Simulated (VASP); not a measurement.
# CdAg (P4/mmm) in VASP: a series of runs, part 2 of 2

VASP 6.6.1. The steps go on from the part before.

### 4 Single point, PBEsol (strain +0.0150 x Voigt [0, 0, 1, 0, 0, 0])

Contents of INCAR:

```
PREC = Accurate
ENCUT = 520
EDIFF = 1E-7
ISMEAR = 0
SIGMA = 0.15
LREAL = F
LASPH = T
NELM = 100
ALGO = Fast
ISIF = 2
LWAVE = F
LCHARG = F
GGA = PS
NBANDS = 18
```

Contents of KPOINTS:

```
regular mesh
0
Gamma
  14 14 14
```

Contents of POSCAR:

```
CdAg
1.0
    3.3300000000      0.0000000000      0.0000000000
    0.0000000000      3.3300000000      0.0000000000
    0.0000000000      0.0000000000      3.3799500000
Cd Ag
1 1
Direct
    0.5000000000      0.5000000000      0.5000000000
    0.0000000000      0.0000000000      0.0000000000
```

Potentials or basis: VASP PAW PBE potentials, release 64 (Cd, Ag).

Launch:

```console
cat potpaw_PBE.64/Cd/POTCAR potpaw_PBE.64/Ag/POTCAR > POTCAR
mpirun -np 1 vasp_std > vasp.out
```

OUTCAR:

```text
PREC = Accurate
   ENCUT = 520
   EDIFF = 1E-7
   ISMEAR = 0
   LREAL = F
   LASPH = T
   NELM = 100
   ISIF = 2
   GGA = PS

 ion  position               nearest neighbor table
   1  0.500  0.500  0.500-   2 2.90   2 2.90   2 2.90   2 2.90   2 2.90   2 2.90   2 2.90   2 2.90

   2  0.000  0.000  0.000-   1 2.90   1 2.90   1 2.90   1 2.90   1 2.90   1 2.90   1 2.90   1 2.90

  LATTYP: Found a simple tetragonal cell.
 ALAT       =     3.3300000000
 C/A-ratio  =     1.0150000000

  Lattice vectors:

 A1 = (   3.3300000000,   0.0000000000,   0.0000000000)
 A2 = (   0.0000000000,   3.3300000000,   0.0000000000)
 A3 = (   0.0000000000,   0.0000000000,   3.3799500000)

Analysis of symmetry for initial positions (statically):
=====================================================================
 Subroutine PRICEL returns:
 Original cell was already a primitive cell.

 Routine SETGRP: Setting up the symmetry group for a
 simple tetragonal supercell.

 Subroutine GETGRP returns: Found 16 space group operations
 (whereof 16 operations were pure point group operations)
 out of a pool of 16 trial point group operations.

[... 157 lines left out ...]
  ---------------------------------------------------
  ext. energy  EPLUGINS =         0.00000000
  ---------------------------------------------------
  free energy    TOTEN  =        -4.64750249 eV

  energy without entropy =       -4.64230392  energy(sigma->0) =       -4.64490321

 E-fermi :   5.5169     XC(G=0): -11.9401

 val. band max:        5.5028964779   @ k =   0.3571   0.2143   0.4286
 cond. band min:       5.5180530006   @ k =   0.2857   0.2857   0.4286
 fundamental gap:      0.0151565228
 Fermi energy:         5.5168627988

 k-point     1 :       0.0000    0.0000    0.0000
  band No.  band energies     occupation
      1      -3.8258      2.00000
      2      -3.8114      2.00000
      3      -3.2172      2.00000
      4      -3.1400      2.00000
      5      -3.1400      2.00000
      6      -3.1160      2.00000
[... 481 lines left out ...]
      5      -3.1765      2.00000
      6      -0.7291      2.00000
[... 10 lines left out ...]
     17      18.4779      0.00000
     18      18.7282      0.00000

 [... further k-points ...]
[... 5 lines left out ...]
  --------------------------------------------------------------------------------------
  -------------------------------------------------------------------------------------
  Total       -0.6424986     -0.6424986     -0.6310076      0.0000000      0.0000000      0.0000000
  in kB      -27.4652792    -27.4652792    -26.9740671      0.0000000      0.0000000      0.0000000
  external PRESSURE =     -27.3015419 kB  Pullay stress =       0.0000000 kB

 VOLUME and BASIS-vectors are now :
 -----------------------------------------------------------------------------
  energy-cutoff  :      520.00
  volume of cell :       37.48
      direct lattice vectors                 reciprocal lattice vectors
     3.330000000  0.000000000  0.000000000     0.300300300  0.000000000  0.000000000
     0.000000000  3.330000000  0.000000000     0.000000000  0.300300300  0.000000000
     0.000000000  0.000000000  3.379950000     0.000000000  0.000000000  0.295862365

 POSITION                                       TOTAL-FORCE (eV/Angst)
 -----------------------------------------------------------------------------------
      1.66500      1.66500      1.68998         0.000000      0.000000      0.000000
      0.00000      0.00000      0.00000         0.000000      0.000000      0.000000
 -----------------------------------------------------------------------------------
    total drift:                                0.000000      0.000000      0.000000

  FREE ENERGIE OF THE ION-ELECTRON SYSTEM (eV)
  ---------------------------------------------------
  free  energy   TOTEN  =        -4.6475024939 eV

  energy  without entropy=       -4.6423039208  energy(sigma->0) =       -4.64490321
```

OSZICAR:

```text
N       E                     dE             d eps       ncg     rms          rms(c)
DAV:   1     0.152110509795E+03    0.15211E+03   -0.11846E+04 10512   0.123E+03
DAV:   2    -0.196972282270E+01   -0.15408E+03   -0.14773E+03 10700   0.311E+02
DAV:   3    -0.509198063762E+01   -0.31223E+01   -0.31152E+01 11610   0.514E+01
DAV:   4    -0.510025215865E+01   -0.82715E-02   -0.82708E-02 11090   0.244E+00
DAV:   5    -0.510031214975E+01   -0.59991E-04   -0.59991E-04 11062   0.222E-01    0.639E+00
RMM:   6    -0.467825772461E+01    0.42205E+00   -0.11334E+00 10384   0.870E+00    0.413E+00
RMM:   7    -0.465454927342E+01    0.23708E-01   -0.33557E-02 10538   0.148E+00    0.250E+00
RMM:   8    -0.464768581732E+01    0.68635E-02   -0.64743E-03 10701   0.801E-01    0.408E-01
RMM:   9    -0.464748932616E+01    0.19649E-03   -0.87362E-04 11008   0.328E-01    0.800E-02
RMM:  10    -0.464750034736E+01   -0.11021E-04   -0.63838E-05 11092   0.707E-02    0.256E-02
RMM:  11    -0.464750273266E+01   -0.23853E-05   -0.98482E-06 11409   0.319E-02    0.983E-03
RMM:  12    -0.464750246587E+01    0.26679E-06   -0.27114E-06 11156   0.130E-02    0.528E-03
RMM:  13    -0.464750249391E+01   -0.28037E-07   -0.66100E-07  9099   0.661E-03
   1 F= -.46475025E+01 E0= -.46449032E+01  d E =-.519857E-02
```

Wall time 4.2 min (1 thread of Intel Xeon 8259CL, shared host); peak memory 0.32 GiB.

Results:

```yaml
Free_energy: -4.6475 eV
Pressure: -2.7 GPa
Band_gap_on_the_k_mesh: zero (an odd number of electrons rules out a gap without spin polarisation)
```

Levels at points of the mesh, in eV from the Fermi level:
```csv
k point,band 8,band 9,band 10,band 11,band 12,band 13,band 14,band 15,band 16,band 17
"(0.00, 0.00, 0.00)",-5.13,-4.29,-4.29,-4.27,4.70,5.11,5.11,9.34,10.61,10.81
"(0.50, 0.00, 0.00)",-4.96,-4.91,-4.64,-4.45,-2.82,9.98,10.35,10.35,10.75,11.04
"(0.50, 0.50, 0.00)",-4.39,-4.39,-4.01,-1.38,-1.38,1.40,1.88,10.92,11.59,11.59
"(0.00, 0.00, 0.50)",-4.91,-4.91,-4.79,-4.43,-2.95,10.22,10.22,10.63,10.63,11.36
"(0.50, 0.00, 0.50)",-4.38,-4.37,-4.04,-1.48,-1.45,1.27,1.74,11.23,11.85,11.86
"(0.50, 0.50, 0.50)",-5.71,-4.03,-3.99,2.28,4.07,4.07,4.13,4.19,4.19,4.31
```

Caveat: the cell differs from its parent crystal (strain +0.0150 x Voigt [0, 0, 1, 0, 0, 0]); the PAW data sets were made with another functional, which shifts forces and pressure a little.

### 5 The runs side by side

```tsv
cell	further INCAR settings	gap on the mesh (eV)	pressure (GPa)
a = 3.330, b = 3.330, c = 3.347 Å, 2 atoms	ALGO = Fast; EDIFF = 1e-06; NBANDS = 18	none	-1.9
a = 3.330, b = 3.330, c = 3.363 Å, 2 atoms	ALGO = Fast; EDIFF = 1e-06; NBANDS = 18	none	-2.3
a = 3.330, b = 3.330, c = 3.380 Å, 2 atoms	ALGO = Fast; EDIFF = 1e-07; NBANDS = 18	none	-2.7
```

Alike in all rows: task single point; level PBEsol; potentials or basis VASP PAW PBE potentials, release 64 (Cd, Ag); no spin polarisation; k mesh 14 × 14 × 14; cutoff (eV) 520; smearing gaussian 0.15 eV.

Caveats: the PAW data sets were made with another functional, which shifts forces and pressure a little.

Absolute energies hang on the potentials; compare differences alone.

The gap in the log of VASP goes by the Fermi energy; the results here count the filled bands.